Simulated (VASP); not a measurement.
# NbCr3 in VASP: notebook, part 3 of 3

VASP 6.6.1.

## Step 4: Single point, PBEsol (strain -0.030 along x and y, -0.015 along z)

Contents of INCAR:

```
ALGO     = Normal         # electronic algorithm
EDIFF    = 1E-6           # SCF threshold, eV
ENCUT    = 520            # plane-wave cutoff, eV
GGA      = PS             # functional
ISIF     = 2              # what is computed and relaxed
ISMEAR   = 0              # smearing method
LASPH    = T              # aspherical terms in the spheres
LCHARG   = F              # write CHGCAR
LREAL    = F              # projectors in reciprocal space
LWAVE    = F              # write WAVECAR
NBANDS   = 32             # bands
NELM     = 100            # most SCF steps
PREC     = Accurate       # precision mode
SIGMA    = 0.15           # smearing width, eV
```

Contents of KPOINTS:

```
k-points
0
Gamma
  14 14 14
```

Contents of POSCAR:

```
NbCr3
1.0
    0.0000000000      2.8520051280      2.8961083001
    2.8520051280      0.0000000000      2.8961083001
    2.8520051280      2.8520051280      0.0000000000
Nb Cr
1 3
Direct
    0.0000000000      0.0000000000      0.0000000000
    0.7500000000      0.7500000000      0.7500000000
    0.2500000000      0.2500000000      0.2500000000
    0.5000000000      0.5000000000      0.5000000000
```

Potentials or basis: VASP PAW PBE potentials, release 64 (Nb_sv, Cr_pv).

Started as:

```
$ cat potpaw_PBE.64/Nb_sv/POTCAR potpaw_PBE.64/Cr_pv/POTCAR > POTCAR
$ mpirun -np 1 vasp_std > vasp.out
```

OUTCAR:

```text
EDIFF = 1E-6
   ENCUT = 520
   GGA = PS
   ISIF = 2
   ISMEAR = 0
   LASPH = T
   LREAL = F
   NELM = 100
   PREC = Accurate

 ion  position               nearest neighbor table
   1  0.000  0.000  0.000-   2 2.48   2 2.48   2 2.48   2 2.48   3 2.48   3 2.48   3 2.48   3 2.48
                             4 2.85   4 2.85   4 2.85   4 2.85   4 2.90   4 2.90
   2  0.750  0.750  0.750-   4 2.48   4 2.48   4 2.48   1 2.48   4 2.48   1 2.48   1 2.48   1 2.48
                             3 2.85   3 2.85   3 2.85   3 2.85   3 2.90   3 2.90
   3  0.250  0.250  0.250-   1 2.48   1 2.48   1 2.48   1 2.48   4 2.48   4 2.48   4 2.48   4 2.48
                             2 2.85   2 2.85   2 2.85   2 2.85   2 2.90   2 2.90
   4  0.500  0.500  0.500-   3 2.48   3 2.48   3 2.48   2 2.48   3 2.48   2 2.48   2 2.48   2 2.48
                             1 2.85   1 2.85   1 2.85   1 2.85   1 2.90   1 2.90

  LATTYP: Found a body centered tetragonal cell.
 ALAT       =     4.0333443320
 C/A-ratio  =     1.4360828443

  Lattice vectors:

 A1 = (  -2.8520051280,   0.0000000000,   2.8961083001)
 A2 = (   2.8520051280,   0.0000000000,   2.8961083001)
 A3 = (   0.0000000000,   2.8520051280,  -2.8961083001)

Analysis of symmetry for initial positions (statically):
=====================================================================
 Subroutine PRICEL returns:
 Original cell was already a primitive cell.

 Routine SETGRP: Setting up the symmetry group for a
 body centered tetragonal supercell.

 Subroutine GETGRP returns: Found 16 space group operations
 (whereof 16 operations were pure point group operations)
 out of a pool of 16 trial point group operations.

The static configuration has the point symmetry D_4h.

Analysis of symmetry for dynamics (positions and initial velocities):
=====================================================================
 Subroutine PRICEL returns:
 Original cell was already a primitive cell.

 Routine SETGRP: Setting up the symmetry group for a
 body centered tetragonal supercell.

 Subroutine GETGRP returns: Found 16 space group operations
 (whereof 16 operations were pure point group operations)
 out of a pool of 16 trial point group operations.

The dynamic configuration has the point symmetry D_4h.

 Subroutine INISYM returns: Found 16 space group operations
 (whereof 16 operations are pure point group operations),
 and found     1 'primitive' translations

----------------------------------------------------------------------------------------

                                     Primitive cell

  volume of cell :      47.1135

  direct lattice vectors                    reciprocal lattice vectors
     0.000000000  2.852005128  2.896108300    -0.175315253  0.175315253  0.172645477
     2.852005128  0.000000000  2.896108300     0.175315253 -0.175315253  0.172645477
     2.852005128  2.852005128  0.000000000     0.175315253  0.175315253 -0.172645477

  length of vectors
     4.064649620  4.064649620  4.033344332     0.302121394  0.302121394  0.302121394

  position of ions in fractional coordinates (direct lattice)
     0.000000000  0.000000000  0.000000000
     0.750000000  0.750000000  0.750000000
     0.250000000  0.250000000  0.250000000
     0.500000000  0.500000000  0.500000000

  ion indices of the primitive-cell ions
   primitive index   ion index
[... 31 lines left out ...]
 Following reciprocal coordinates:
            Coordinates               Weight
  0.000000  0.000000  0.000000      1.000000
  0.071429  0.000000  0.000000      8.000000
  0.142857  0.000000  0.000000      8.000000
  0.214286  0.000000  0.000000      8.000000
  0.285714  0.000000  0.000000      8.000000
  0.357143 -0.000000  0.000000      8.000000
[... 16 lines left out ...]
  0.214286  0.142857  0.000000      8.000000
  0.285714  0.142857  0.000000      8.000000
 [... further k-points ...]
   k-points           NKPTS =    244   k-points in BZ     NKDIM =    244   number of bands    NBANDS=     32
   number of dos      NEDOS =    301   number of ions     NIONS =      4
   total plane-waves  NPLWV =  27000
   dimension x,y,z NGX =    30 NGY =   30 NGZ =   30
   dimension x,y,z NGXF=    60 NGYF=   60 NGZF=   60
   ions per type =               1   3
   NGX,Y,Z   is equivalent  to a cutoff of  12.27, 12.27, 12.37 a.u.
   NGXF,Y,Z  is equivalent  to a cutoff of  24.54, 24.54, 24.73 a.u.
 SYSTEM =  unknown system
   PREC   = accura    normal or accurate (medium, high low for compatibility)
   ISTART =      0    job   : 0-new  1-cont  2-samecut
   ICHARG =      2    charge: 1-file 2-atom 10-const
   ISPIN  =      1    spin polarized calculation?
   LNONCOLLINEAR =      F non collinear calculations
   LSORBIT =      F    spin-orbit coupling
   LASPH  =      T    aspherical Exc in radial PAW
   ENCUT  =  520.0 eV  38.22 Ry    6.18 a.u.   7.56  7.56  7.50*2*pi/ulx,y,z
   NELM   =    100;   NELMIN=  2; NELMDL= -5     # of ELM steps
   EDIFF  = 0.1E-05   stopping-criterion for ELM
   LREAL  =      F    real-space projection
   EDIFFG = 0.1E-04   stopping-criterion for IOM
   NSW    =      0    number of steps for IOM
   IBRION =     -1    ionic relax: 0-MD 1-quasi-New 2-CG
   NFREE  =      0    steps in history (QN), initial steepest desc. (CG)
   ISIF   =      2    stress and relaxation
   ISYM   =      2    0-nonsym 1-usesym 2-fastsym
   POTIM  = 0.5000    time-step for ionic-motion
   TEBEG  =    0.0;   TEEND  =   0.0 temperature during run
   PSTRESS=    0.0 pullay stress
   NELECT =      49.0000    total number of electrons
   NUPDOWN=      -1.0000    fix difference up-down
   EMIN   =  10.00;   EMAX   =-10.00  energy-range for DOS
   EFERMI =   0.00;   METHOD = LEGACY
   ISMEAR =     0;   SIGMA  =   0.15  broadening in eV -4-tet -1-fermi 0-gaus
   EFERMI_NEDOS =   21; number of points for ismear=-14 and -15
   IALGO  =     38    algorithm
   IMIX   =      4    mixing-type and parameters
     AMIX     =   0.40;   BMIX     =  1.00
     AMIX_MAG =   1.60;   BMIX_MAG =  1.00
  volume/ion in A,a.u.               =      11.78        79.48
  Fermi-wavevector in a.u.,A,eV,Ry     =   1.658664  3.134420 37.431885  2.751166
  Thomas-Fermi vector in A             =   2.746206
   LORBIT       =      0    0 simple, 1 ext, 2 COOP (PROOUT), +10 PAW based schemes
   GGA     = PS    functional components
   LHFCALC =     F    Hartree Fock is set to
   AEXX    =    0.0000 exact exchange contribution
   IVDW    =     0    specifies the selected vdW correction
   LEPSILON=     F    determine dielectric tensor
   LRPA    =     F    only Hartree local field effects (RPA)
 non-spin polarized calculation
 Gauss-broadening in eV      SIGMA  =   0.15
  energy-cutoff  :      520.00
  volume of cell :       47.11
 maximum number of plane-waves:      1307
   NGX = 15   NGY = 15   NGZ = 15

 number of electron      49.0000027 magnetization

 Free energy of the ion-electron system (eV)
  ---------------------------------------------------
  ext. energy  EPLUGINS =         0.00000000
  ---------------------------------------------------
  free energy    TOTEN  =       -41.14390201 eV

  energy without entropy =      -41.11965461  energy(sigma->0) =      -41.13177831

 E-fermi :  12.4363     XC(G=0): -14.0661

 val. band max:       12.4316461665   @ k =  -0.0714   0.2143   0.1429
 cond. band min:      12.4410930767   @ k =   0.4286   0.2143   0.0000
 fundamental gap:      0.0094469102
 Fermi energy:        12.4362645085

 k-point     1 :       0.0000    0.0000    0.0000
  band No.  band energies     occupation
      1     -41.5509      2.00000
      2     -30.4563      2.00000
      3     -30.4392      2.00000
      4     -30.4392      2.00000
      5     -30.2379      2.00000
      6     -30.2379      2.00000
[... 829 lines left out ...]
     31      14.8095      0.00000
     32      15.7916      0.00000

 [... further k-points ...]

------------------------ aborting loop because EDIFF is reached ----------------------------------------

  FORCE on cell =-STRESS in cart. coord.  units (eV):
  Direction    XX          YY          ZZ          XY          YZ          ZX
  --------------------------------------------------------------------------------------
  -------------------------------------------------------------------------------------
  Total        6.7973499      6.7973499      5.1050081      0.0000000     -0.0000000     -0.0000000
  in kB      231.1558073    231.1558073    173.6047558      0.0000000     -0.0000000     -0.0000000
  external PRESSURE =     211.9721235 kB  Pullay stress =       0.0000000 kB

 VOLUME and BASIS-vectors are now :
 -----------------------------------------------------------------------------
  energy-cutoff  :      520.00
  volume of cell :       47.11
      direct lattice vectors                 reciprocal lattice vectors
     0.000000000  2.852005128  2.896108300    -0.175315253  0.175315253  0.172645477
     2.852005128  0.000000000  2.896108300     0.175315253 -0.175315253  0.172645477
     2.852005128  2.852005128  0.000000000     0.175315253  0.175315253 -0.172645477

 POSITION                                       TOTAL-FORCE (eV/Angst)
 -----------------------------------------------------------------------------------
      0.00000      0.00000      0.00000         0.000000     -0.000000     -0.000000
      4.27801      4.27801      4.34416        -0.000000      0.000000     -0.000000
      1.42600      1.42600      1.44805        -0.000000      0.000000      0.000000
      2.85201      2.85201      2.89611         0.000000     -0.000000     -0.000000
 -----------------------------------------------------------------------------------
    total drift:                                0.000000     -0.000000      0.000000

  FREE ENERGIE OF THE ION-ELECTRON SYSTEM (eV)
  ---------------------------------------------------
  free  energy   TOTEN  =       -41.1439020077 eV

  energy  without entropy=      -41.1196546116  energy(sigma->0) =      -41.13177831
```

It took 16 min on 1 thread of Intel Xeon Platinum 8488C (Sapphire Rapids), shared host; peak memory 0.41 GiB.

Results:

| Property | Result |
| --- | --- |
| Free energy | -41.1439 eV |
| Pressure | 21.2 GPa |

Stress tensor (GPa, compression positive):
```
23.12  0.00  0.00
 0.00 23.12  0.00
 0.00  0.00 17.36
```

Levels at points of the mesh, in eV from the Fermi level:
```csv
k point,band 22,band 23,band 24,band 25,band 26,band 27,band 28,band 29
"(0.00, 0.00, 0.00)",-1.61,-0.66,-0.66,-0.51,1.32,1.41,1.71,1.80
"(0.50, 0.00, 0.00)",-1.97,-1.84,-1.70,-1.67,1.26,1.29,1.74,1.82
"(0.50, 0.50, 0.00)",-0.21,-0.21,0.20,0.20,0.84,1.22,1.74,1.83
"(0.50, 0.00, 0.50)",-0.33,-0.23,0.03,0.16,0.78,1.12,1.66,1.72
```

Caveat: the cell differs from its parent crystal (strain -0.030 along x and y, -0.015 along z); the PAW data sets were made with another functional, which shifts forces and pressure a little. Spin polarisation is off, so any magnetic state and its effect on volume and gap are missing.

## Step 5: The runs side by side

```csv
cell,gap on the mesh (eV),pressure (GPa)
"a = 4.128, b = 4.128, c = 4.033 Å, angles 60.8, 60.8, 58.5°, 4 atoms",none,12.2
"a = 4.096 Å, angles 60.0°, 4 atoms",none,11.7
"a = 4.065, b = 4.065, c = 4.033 Å, angles 60.3, 60.3, 59.5°, 4 atoms",none,21.2
```

Alike in all rows: task single point; level PBEsol; potentials or basis VASP PAW PBE potentials, release 64 (Nb_sv, Cr_pv); no spin polarisation; k mesh 14 × 14 × 14; cutoff (eV) 520; smearing gaussian 0.15 eV.

Caveats: the PAW data sets were made with another functional, which shifts forces and pressure a little.

Absolute energies hang on the potentials; compare differences alone.
